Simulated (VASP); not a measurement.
# BeTe (F-43m) in VASP: single point with PBE0

Aim: the single point of BeTe with PBE0.

Everything below comes from runs of VASP 6.6.1. Logs are shortened: lines on timing, memory, paths and dates and some standing lists are left out, and cuts for length are marked.

### 1 The cell of the first run

Symmetry: F-43m, No. 216, cubic system. The conventional cell has a = 5.663 Å, b = 5.663 Å, c = 5.663 Å, α = 90.00°, β = 90.00°, γ = 90.00°. Within 3.2 Å of Be (site symmetry -43m) lie 4 Te at 2.45 Å. Te (site symmetry -43m) has 4 Be at 2.45 Å within 3.2 Å.

### 2 Single point, PBE0

POSCAR

```
BeTe
1.0
    0.0000000000      2.8314587876      2.8314587876
    2.8314587876      0.0000000000      2.8314587876
    2.8314587876      2.8314587876      0.0000000000
Be Te
1 1
Direct
    0.0000000000      0.0000000000      0.0000000000
    0.7500000000      0.7500000000      0.7500000000
```

INCAR.step1

```
  PREC = Accurate
  ENCUT = 520
  EDIFF = 1E-5
  ISMEAR = 0
  SIGMA = 0.01
  LREAL = F
  LASPH = T
  NELM = 80
  ALGO = Normal
  ISIF = 2
  LWAVE = T
  LCHARG = F
  NBANDS = 11
  GGA = PE
  LUSENCCL = F
```

INCAR.step2

```
  PREC = Accurate
  ENCUT = 520
  EDIFF = 1E-6
  ISMEAR = 0
  SIGMA = 0.01
  LREAL = F
  LASPH = T
  NELM = 80
  ALGO = Normal
  ISIF = 2
  LWAVE = F
  LCHARG = F
  GGA = PE
  LHFCALC = T
  AEXX = 0.25
  PRECFOCK = Normal
  NBANDS = 11
  ISTART = 1
  LUSENCCL = F
```

KPOINTS

```
Automatic mesh
0
Gamma
  6 6 6
```

Potentials or basis: VASP PAW PBE potentials, release 64 (Be, Te).

Run with:

```console
cat potpaw_PBE.64/Be/POTCAR potpaw_PBE.64/Te/POTCAR > POTCAR
cp INCAR.step1 INCAR
mpirun -np 1 vasp_std > vasp.out
cp INCAR.step2 INCAR
mpirun -np 1 vasp_std > vasp.out
```

OUTCAR:

```text
PREC = Accurate
   ENCUT = 520
   EDIFF = 1E-6
   ISMEAR = 0
   LREAL = F
   LASPH = T
   NELM = 80
   ISIF = 2
   GGA = PE
   LHFCALC = T
   AEXX = 0.25
   PRECFOCK = Normal
   ISTART = 1

 ion  position               nearest neighbor table
   1  0.000  0.000  0.000-   2 2.45   2 2.45   2 2.45   2 2.45
   2  0.750  0.750  0.750-   1 2.45   1 2.45   1 2.45   1 2.45

  LATTYP: Found a face centered cubic cell.
 ALAT       =     5.6629175752

  Lattice vectors:

 A1 = (   0.0000000000,   2.8314587876,   2.8314587876)
 A2 = (   2.8314587876,   0.0000000000,   2.8314587876)
 A3 = (   2.8314587876,   2.8314587876,   0.0000000000)

Analysis of symmetry for initial positions (statically):
=====================================================================
 Subroutine PRICEL returns:
 Original cell was already a primitive cell.

 Routine SETGRP: Setting up the symmetry group for a
 face centered cubic supercell.

 Subroutine GETGRP returns: Found 24 space group operations
 (whereof 24 operations were pure point group operations)
 out of a pool of 48 trial point group operations.

The static configuration has the point symmetry T_d .

Analysis of symmetry for dynamics (positions and initial velocities):
=====================================================================
 Subroutine PRICEL returns:
 Original cell was already a primitive cell.

 Routine SETGRP: Setting up the symmetry group for a
 face centered cubic supercell.

 Subroutine GETGRP returns: Found 24 space group operations
 (whereof 24 operations were pure point group operations)
 out of a pool of 48 trial point group operations.

The dynamic configuration has the point symmetry T_d .

 Subroutine INISYM returns: Found 24 space group operations
 (whereof 24 operations are pure point group operations),
 and found     1 'primitive' translations

----------------------------------------------------------------------------------------

                                     Primitive cell

  volume of cell :      45.4005

  direct lattice vectors                    reciprocal lattice vectors
     0.000000000  2.831458788  2.831458788    -0.176587419  0.176587419  0.176587419
     2.831458788  0.000000000  2.831458788     0.176587419 -0.176587419  0.176587419
     2.831458788  2.831458788  0.000000000     0.176587419  0.176587419 -0.176587419

  length of vectors
     4.004287419  4.004287419  4.004287419     0.305858382  0.305858382  0.305858382

  position of ions in fractional coordinates (direct lattice)
     0.000000000  0.000000000  0.000000000
     0.750000000  0.750000000  0.750000000

  ion indices of the primitive-cell ions
   primitive index   ion index
                 1           1
                 2           2

----------------------------------------------------------------------------------------

 KPOINTS: Automatic mesh

Automatic generation of k-mesh.
 Grid dimensions read from file:
 generate k-points for:    6    6    6

 Generating k-lattice:

  Cartesian coordinates                     Fractional coordinates (reciprocal lattice)
    -0.029431237  0.029431237  0.029431237     0.166666667  0.000000000  0.000000000
     0.029431237 -0.029431237  0.029431237     0.000000000  0.166666667  0.000000000
     0.029431237  0.029431237 -0.029431237     0.000000000  0.000000000  0.166666667

  Length of vectors
     0.050976397  0.050976397  0.050976397

  Shift w.r.t. Gamma in fractional coordinates (k-lattice)
     0.000000000  0.000000000  0.000000000

 Subroutine IBZKPT returns following result:
 ===========================================

 Found     16 irreducible k-points:

 Following reciprocal coordinates:
            Coordinates               Weight
  0.000000  0.000000  0.000000      1.000000
  0.166667  0.000000  0.000000      8.000000
  0.333333  0.000000  0.000000      8.000000
  0.500000  0.000000  0.000000      4.000000
  0.166667  0.166667  0.000000      6.000000
  0.333333  0.166667  0.000000     24.000000
[... 8 lines left out ...]
 -0.333333  0.333333  0.166667     24.000000
 -0.333333  0.500000  0.166667     12.000000
   k-points           NKPTS =     16   k-points in BZ     NKDIM =    216   number of bands    NBANDS=     11
   number of dos      NEDOS =    301   number of ions     NIONS =      2
   total plane-waves  NPLWV =  27000
   dimension x,y,z NGX =    30 NGY =   30 NGZ =   30
   dimension x,y,z NGXF=    60 NGYF=   60 NGZF=   60
   ions per type =               1   1
   NGX,Y,Z   is equivalent  to a cutoff of  12.46, 12.46, 12.46 a.u.
   NGXF,Y,Z  is equivalent  to a cutoff of  24.91, 24.91, 24.91 a.u.
 SYSTEM =  unknown system
   PREC   = accura    normal or accurate (medium, high low for compatibility)
   ISTART =      1    job   : 0-new  1-cont  2-samecut
   ICHARG =      0    charge: 1-file 2-atom 10-const
   ISPIN  =      1    spin polarized calculation?
   LNONCOLLINEAR =      F non collinear calculations
   LSORBIT =      F    spin-orbit coupling
   LASPH  =      T    aspherical Exc in radial PAW
   ENCUT  =  520.0 eV  38.22 Ry    6.18 a.u.   7.45  7.45  7.45*2*pi/ulx,y,z
   NELM   =     80;   NELMIN=  2; NELMDL=  0     # of ELM steps
   EDIFF  = 0.1E-05   stopping-criterion for ELM
   LREAL  =      F    real-space projection
   EDIFFG = 0.1E-04   stopping-criterion for IOM
   NSW    =      0    number of steps for IOM
   IBRION =     -1    ionic relax: 0-MD 1-quasi-New 2-CG
   NFREE  =      0    steps in history (QN), initial steepest desc. (CG)
   ISIF   =      2    stress and relaxation
   ISYM   =      3    0-nonsym 1-usesym 2-fastsym
   POTIM  = 0.5000    time-step for ionic-motion
   TEBEG  =    0.0;   TEEND  =   0.0 temperature during run
   PSTRESS=    0.0 pullay stress
   NELECT =       8.0000    total number of electrons
   NUPDOWN=      -1.0000    fix difference up-down
   EMIN   =  10.00;   EMAX   =-10.00  energy-range for DOS
   EFERMI =   0.00;   METHOD = LEGACY
   ISMEAR =     0;   SIGMA  =   0.01  broadening in eV -4-tet -1-fermi 0-gaus
   EFERMI_NEDOS =   21; number of points for ismear=-14 and -15
   IALGO  =     38    algorithm
   IMIX   =      1    mixing-type and parameters
     AMIX     =   0.40;   BMIX     =  1.00
     AMIX_MAG =   1.60;   BMIX_MAG =  1.00
  volume/ion in A,a.u.               =      22.70       153.19
  Fermi-wavevector in a.u.,A,eV,Ry     =   0.917807  1.734403 11.461129  0.842369
  Thomas-Fermi vector in A             =   2.042817
   LORBIT       =      0    0 simple, 1 ext, 2 COOP (PROOUT), +10 PAW based schemes
   GGA     = PE    functional components
   LHFCALC =     T    Hartree Fock is set to
   PRECFOCK=normal    Normal, Fast or Accurate (Low or Medium for compatibility)
   ENCUT4O =  -1.0   cutoff for four orbital integrals eV
   NKREDX  =     1    reduce k-point grid by
   NKREDY  =     1    reduce k-point grid by
   NKREDZ  =     1    reduce k-point grid by
   AEXX    =    0.2500 exact exchange contribution
   HFSCREEN=    0.0000 screening length (either q_TF or 0.3 A-1)
   HFSCREENC=   0.0000 screening length for correlation (either q_TF or 0.3 A-1)
   ENCUTFOCK=  -1.0 apply spherical cutoff to Coloumb kernel
   IVDW    =     0    specifies the selected vdW correction
   LEPSILON=     F    determine dielectric tensor
   LRPA    =     F    only Hartree local field effects (RPA)
 non-spin polarized calculation
 Gauss-broadening in eV      SIGMA  =   0.01
  energy-cutoff  :      520.00
  volume of cell :       45.40
 maximum number of plane-waves:      1243
 NGX is ok and might be reduce to    30
  NGX = 24; NGY = 24; NGZ = 24

 number of electron       8.0000000 magnetization

 Free energy of the ion-electron system (eV)
  ---------------------------------------------------
  ext. energy  EPLUGINS =         0.00000000
  ---------------------------------------------------
  free energy    TOTEN  =        -9.33800530 eV

  energy without entropy =       -9.33800530  energy(sigma->0) =       -9.33800530

 E-fermi :   4.1665     XC(G=0):  -7.1306

 val. band max:        4.0940414921   @ k =   0.0000   0.0000   0.0000
 cond. band min:       7.4432637538   @ k =   0.5000   0.5000   0.0000
 fundamental gap:      3.3492222617
 Fermi energy:         4.1665193913

 k-point     1 :       0.0000    0.0000    0.0000
  band No.  band energies     occupation
      1      -9.3242      2.00000
      2       4.0940      2.00000
      3       4.0940      2.00000
      4       4.0940      2.00000
      5       9.2391      0.00000
      6       9.2714      0.00000
      7       9.2714      0.00000
      8       9.2714      0.00000
      9      14.1314      0.00000
     10      16.0724      0.00000
     11      16.0724      0.00000

 k-point     2 :       0.1667    0.0000    0.0000
  band No.  band energies     occupation
      1      -9.0412      2.00000
      2       1.9513      2.00000
      3       3.7007      2.00000
      4       3.7007      2.00000
      5       9.0080      0.00000
      6       9.8436      0.00000
      7       9.8436      0.00000
      8      11.4173      0.00000
      9      14.7788      0.00000
     10      14.8756      0.00000
     11      14.8756      0.00000

 k-point     3 :       0.3333    0.0000    0.0000
  band No.  band energies     occupation
      1      -8.3309      2.00000
      2      -0.7806      2.00000
      3       3.1140      2.00000
      4       3.1140      2.00000
      5       8.6866      0.00000
      6      10.3210      0.00000
      7      10.3210      0.00000
      8      13.6201      0.00000
      9      15.1296      0.00000
     10      15.4575      0.00000
     11      15.4575      0.00000
[... 155 lines left out ...]
 k-point    15 :      -0.3333    0.3333    0.1667
  band No.  band energies     occupation
      1      -7.4305      2.00000
      2      -1.2350      2.00000
      3       0.3161      2.00000
      4       1.5219      2.00000
      5      10.1148      0.00000
      6      10.3498      0.00000
      7      12.7569      0.00000
      8      13.0355      0.00000
      9      14.5230      0.00000
     10      17.8951      0.00000
     11      18.6378      0.00000

 k-point    16 :      -0.3333    0.5000    0.1667
  band No.  band energies     occupation
      1      -7.2740      2.00000
      2      -1.1901      2.00000
      3       0.4379      2.00000
      4       0.7884      2.00000
      5       9.2765      0.00000
      6       9.9032      0.00000
      7      13.1701      0.00000
      8      13.5031      0.00000
      9      16.9663      0.00000
     10      17.7805      0.00000
     11      18.8599      0.00000

------------------------ aborting loop because EDIFF is reached ----------------------------------------

  FORCE on cell =-STRESS in cart. coord.  units (eV):
  Direction    XX          YY          ZZ          XY          YZ          ZX
  --------------------------------------------------------------------------------------
  -------------------------------------------------------------------------------------
  Total       -0.3337932     -0.3337932     -0.3337932     -0.0000000      0.0000000      0.0000000
  in kB      -11.7795114    -11.7795114    -11.7795114     -0.0000000      0.0000000      0.0000000
  external PRESSURE =     -11.7795114 kB  Pullay stress =       0.0000000 kB

 VOLUME and BASIS-vectors are now :
 -----------------------------------------------------------------------------
  energy-cutoff  :      520.00
  volume of cell :       45.40
      direct lattice vectors                 reciprocal lattice vectors
     0.000000000  2.831458788  2.831458788    -0.176587419  0.176587419  0.176587419
     2.831458788  0.000000000  2.831458788     0.176587419 -0.176587419  0.176587419
     2.831458788  2.831458788  0.000000000     0.176587419  0.176587419 -0.176587419

 POSITION                                       TOTAL-FORCE (eV/Angst)
 -----------------------------------------------------------------------------------
      0.00000      0.00000      0.00000         0.000000      0.000000      0.000000
      4.24719      4.24719      4.24719        -0.000000     -0.000000     -0.000000
 -----------------------------------------------------------------------------------
    total drift:                               -0.000000     -0.000000     -0.000000

  FREE ENERGIE OF THE ION-ELECTRON SYSTEM (eV)
  ---------------------------------------------------
  free  energy   TOTEN  =        -9.3380052958 eV

  energy  without entropy=       -9.3380052958  energy(sigma->0) =       -9.33800530
```

Run time: 22 min. Hardware: 1 × NVIDIA H100 80GB with 1 thread of AMD EPYC 7R13 (Zen 3), shared host; peak memory 1.2 GiB.

What came out:

| Item | Value |
| --- | --- |
| Free energy | -9.3380 eV |
| Pressure | -1.2 GPa |
| Band gap on the k mesh | 3.35 eV (least direct gap 5.15 eV) |

Levels at points of the mesh, in eV from the valence-band top:
```tsv
k point	band 1	band 2	band 3	band 4	band 5	band 6	band 7	band 8	band 9
(0.00, 0.00, 0.00)	-13.42	0.00	0.00	0.00	5.15	5.18	5.18	5.18	10.04
(0.50, 0.00, 0.00)	-11.94	-6.08	-1.21	-1.21	4.47	6.19	6.19	9.54	12.75
(0.50, 0.50, 0.00)	-11.40	-5.65	-2.86	-2.86	3.35	4.09	11.71	11.71	13.49
```

Caveat: the PAW data sets were made with another functional, which shifts forces and pressure a little; spin-orbit coupling is left out, which moves the levels of the heavy elements. A k mesh can miss the band edges.
